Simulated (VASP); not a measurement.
# LaCu2 (P6/mmm) in VASP: electric field gradients with PBEsol

Aim: the electric field gradients of LaCu2 with PBEsol.

Program: VASP 6.6.1. These are calculated values, not measurements. Logs are shortened: lines on timing, memory, paths and dates and some standing lists are left out, and cuts for length are marked.

## Step 1: The cell of the first run

Symmetry: P6/mmm, No. 191, hexagonal system. Conventional cell: a = 4.273 Å, b = 4.273 Å, c = 3.766 Å, α = 90.00°, β = 90.00°, γ = 120.00°. Within 4.1 Å of La (site symmetry 6/mmm) lie 12 Cu at 3.10 Å and 2 La at 3.77 Å. Cu (site symmetry -6m2) has 3 Cu at 2.47 Å and 6 La at 3.10 Å within 3.3 Å.

## Step 2: Electric field gradients, PBEsol

INCAR reads:

```
PREC = Accurate ; ENCUT = 520
EDIFF = 1E-8 ; ISMEAR = -1
SIGMA = 0.15 ; LREAL = F
LASPH = T ; NELM = 200
ALGO = Normal ; ISIF = 2
LWAVE = F ; LCHARG = F
GGA = PS ; LEFG = T
NBANDS = 24 ; GGA_COMPAT = F
LMAXMIX = 6
```

KPOINTS reads:

```
regular mesh
0
Gamma
  12 12 12
```

POSCAR reads:

```
LaCu2
1.0
    4.2726385340      0.0000000000      0.0000000000
   -2.1363192670      3.7002135116      0.0000000000
    0.0000000000      0.0000000000      3.7659129237
La Cu
1 2
Direct
    0.0000000000      0.0000000000      0.0000000000
    0.3333333333      0.6666666667      0.5000000000
    0.6666666667      0.3333333333      0.5000000000
```

Potentials or basis: VASP PAW PBE potentials, release 64 (La, Cu).

On the command line:

```
$ cat potpaw_PBE.64/La/POTCAR potpaw_PBE.64/Cu/POTCAR > POTCAR
$ mpirun -np 1 vasp_std > vasp.out
```

OUTCAR:

```text
PREC = Accurate
   ENCUT = 520
   EDIFF = 1E-8
   ISMEAR = -1
   LREAL = F
   LASPH = T
   NELM = 200
   ISIF = 2
   GGA = PS

 ion  position               nearest neighbor table
   1  0.000  0.000  0.000-   2 3.10   3 3.10   2 3.10   3 3.10   2 3.10   2 3.10   3 3.10   3 3.10
                             3 3.10   3 3.10   2 3.10   2 3.10
   2  0.333  0.667  0.500-   3 2.47   3 2.47   3 2.47   1 3.10   1 3.10   1 3.10   1 3.10   1 3.10
                             1 3.10
   3  0.667  0.333  0.500-   2 2.47   2 2.47   2 2.47   1 3.10   1 3.10   1 3.10   1 3.10   1 3.10
                             1 3.10

  LATTYP: Found a hexagonal cell.
 ALAT       =     4.2726385340
 C/A-ratio  =     0.8814021813

  Lattice vectors:

 A1 = (   4.2726385340,   0.0000000000,   0.0000000000)
 A2 = (  -2.1363192670,   3.7002135116,   0.0000000000)
 A3 = (   0.0000000000,   0.0000000000,   3.7659129237)

Analysis of symmetry for initial positions (statically):
=====================================================================
 Subroutine PRICEL returns:
 Original cell was already a primitive cell.

 Routine SETGRP: Setting up the symmetry group for a
 hexagonal supercell.

 Subroutine GETGRP returns: Found 24 space group operations
 (whereof 24 operations were pure point group operations)
 out of a pool of 24 trial point group operations.

The static configuration has the point symmetry D_6h.

Analysis of symmetry for dynamics (positions and initial velocities):
=====================================================================
 Subroutine PRICEL returns:
 Original cell was already a primitive cell.

 Routine SETGRP: Setting up the symmetry group for a
 hexagonal supercell.

 Subroutine GETGRP returns: Found 24 space group operations
 (whereof 24 operations were pure point group operations)
 out of a pool of 24 trial point group operations.

The dynamic configuration has the point symmetry D_6h.

 Subroutine INISYM returns: Found 24 space group operations
 (whereof 24 operations are pure point group operations),
 and found     1 'primitive' translations

[... 137 lines left out ...]
  ---------------------------------------------------
  ext. energy  EPLUGINS =         0.00000000
  ---------------------------------------------------
  free energy    TOTEN  =       -14.53721388 eV

  energy without entropy =      -14.39111811  energy(sigma->0) =      -14.46416599

 E-fermi :   7.8243     XC(G=0): -11.0674

 val. band max:        7.8187698115   @ k =   0.4167  -0.0000   0.4167
 cond. band min:       7.8410036343   @ k =   0.2500   0.2500   0.4167
 fundamental gap:      0.0222338228
 Fermi energy:         7.8242527984

 k-point     1 :       0.0000    0.0000    0.0000
  band No.  band energies     occupation
      1     -24.6731      2.00000
      2      -8.2679      2.00000
      3      -8.2679      2.00000
      4      -8.1076      2.00000
      5       1.2816      2.00000
      6       3.7776      2.00000
[... 637 lines left out ...]
     23      10.2264      0.00000
     24      10.3037      0.00000

 [... further k-points ...]

------------------------ aborting loop because EDIFF is reached ----------------------------------------

  FORCE on cell =-STRESS in cart. coord.  units (eV):
  Direction    XX          YY          ZZ          XY          YZ          ZX
  --------------------------------------------------------------------------------------
  -------------------------------------------------------------------------------------
  Total        0.0785486      0.0785486      0.0149967      0.0000000      0.0000000     -0.0000000
  in kB        2.1137599      2.1137599      0.4035649      0.0000000      0.0000000     -0.0000000
  external PRESSURE =       1.5436949 kB  Pullay stress =       0.0000000 kB

 VOLUME and BASIS-vectors are now :
 -----------------------------------------------------------------------------
  energy-cutoff  :      520.00
  volume of cell :       59.54
      direct lattice vectors                 reciprocal lattice vectors
     4.272638534  0.000000000  0.000000000     0.234047414  0.135127337  0.000000000
    -2.136319267  3.700213512  0.000000000     0.000000000  0.270254675  0.000000000
     0.000000000  0.000000000  3.765912924     0.000000000  0.000000000  0.265539863

 POSITION                                       TOTAL-FORCE (eV/Angst)
 -----------------------------------------------------------------------------------
      0.00000      0.00000      0.00000         0.000000     -0.000000      0.000000
     -0.00000      2.46681      1.88296        -0.000000      0.000000      0.000000
      2.13632      1.23340      1.88296         0.000000     -0.000000      0.000000
 -----------------------------------------------------------------------------------
    total drift:                                0.000000      0.000000     -0.000000

  FREE ENERGIE OF THE ION-ELECTRON SYSTEM (eV)
  ---------------------------------------------------
  free  energy   TOTEN  =       -14.5372138767 eV

  energy  without entropy=      -14.3911181116  energy(sigma->0) =      -14.46416599

 Electric field gradients (V/A^2)
---------------------------------------------------------------------
 ion       V_xx      V_yy      V_zz      V_xy      V_xz      V_yz
---------------------------------------------------------------------
   1     -13.333   -13.334    26.667    -0.000    -0.000    -0.000
   2     -27.671   -27.667    55.338     0.004     0.000    -0.000
   3     -27.671   -27.667    55.338     0.004     0.000    -0.000
---------------------------------------------------------------------

 Electric field gradients after diagonalization (V/A^2)
 (convention: |V_zz| > |V_xx| > |V_yy|)
----------------------------------------------------------------------
 ion       V_xx      V_yy      V_zz     asymmetry (V_yy - V_xx)/ V_zz
----------------------------------------------------------------------
   1     -13.334   -13.333    26.667       0.000
   2     -27.674   -27.664    55.338       0.000
   3     -27.674   -27.664    55.338       0.000
----------------------------------------------------------------------

           NMR quadrupolar parameters

 Cq : quadrupolar parameter    Cq=e*Q*V_zz/h
 eta: asymmetry parameters     (V_yy - V_xx)/ V_zz
 Q  : nuclear electric quadrupole moment in mb (millibarn)
----------------------------------------------------------------------
 ion       Cq(MHz)       eta       Q (mb)
----------------------------------------------------------------------
   1       0.064       0.000       1.000
   2       0.134       0.000       1.000
   3       0.134       0.000       1.000
----------------------------------------------------------------------
```

It took 4.9 min on 1 thread of Intel Xeon 8481C, shared host; peak memory 0.34 GiB.

Results:

```yaml
Free_energy: -14.5372 eV
Pressure: 0.2 GPa
Band_gap_on_the_k_mesh: zero (an odd number of electrons rules out a gap without spin polarisation)
Largest_electric_field_gradient_by_atom: La +26.7; Cu +55.3 V/Å²
```

Levels at points of the mesh, in eV from the Fermi level:
```csv
k point,band 12,band 13,band 14,band 15,band 16,band 17,band 18,band 19,band 20,band 21
"(0.00, 0.00, 0.00)",-3.15,-2.91,-2.77,-2.77,0.17,0.17,0.49,1.81,1.97,2.24
"(0.50, 0.00, 0.00)",-3.14,-2.95,-2.56,-2.45,-1.68,0.58,1.22,1.61,2.14,2.19
"(0.00, 0.00, 0.50)",-2.68,-2.60,-2.60,-2.57,-2.54,1.69,1.69,1.81,2.14,2.14
"(0.50, 0.00, 0.50)",-2.72,-2.64,-2.42,-2.06,-0.84,-0.77,-0.64,1.19,2.18,2.27
```

Electric field gradients, principal values (V/Å²):
| atom | least | middle | greatest (by size) |
| --- | --- | --- | --- |
| 1 La | -13.333 | -13.334 | 26.667 |
| 2 Cu | -27.664 | -27.674 | 55.338 |
| 3 Cu | -27.664 | -27.674 | 55.338 |

Caveat: without QUAD_EFG the Cq values of the log hold for a quadrupole moment of 1 mb, not for the nuclei; the PAW data sets were made with another functional, which shifts forces and pressure a little; spin-orbit coupling is left out, which moves the levels of the heavy elements.

The gap in the log of VASP goes by the Fermi energy; the results here count the filled bands.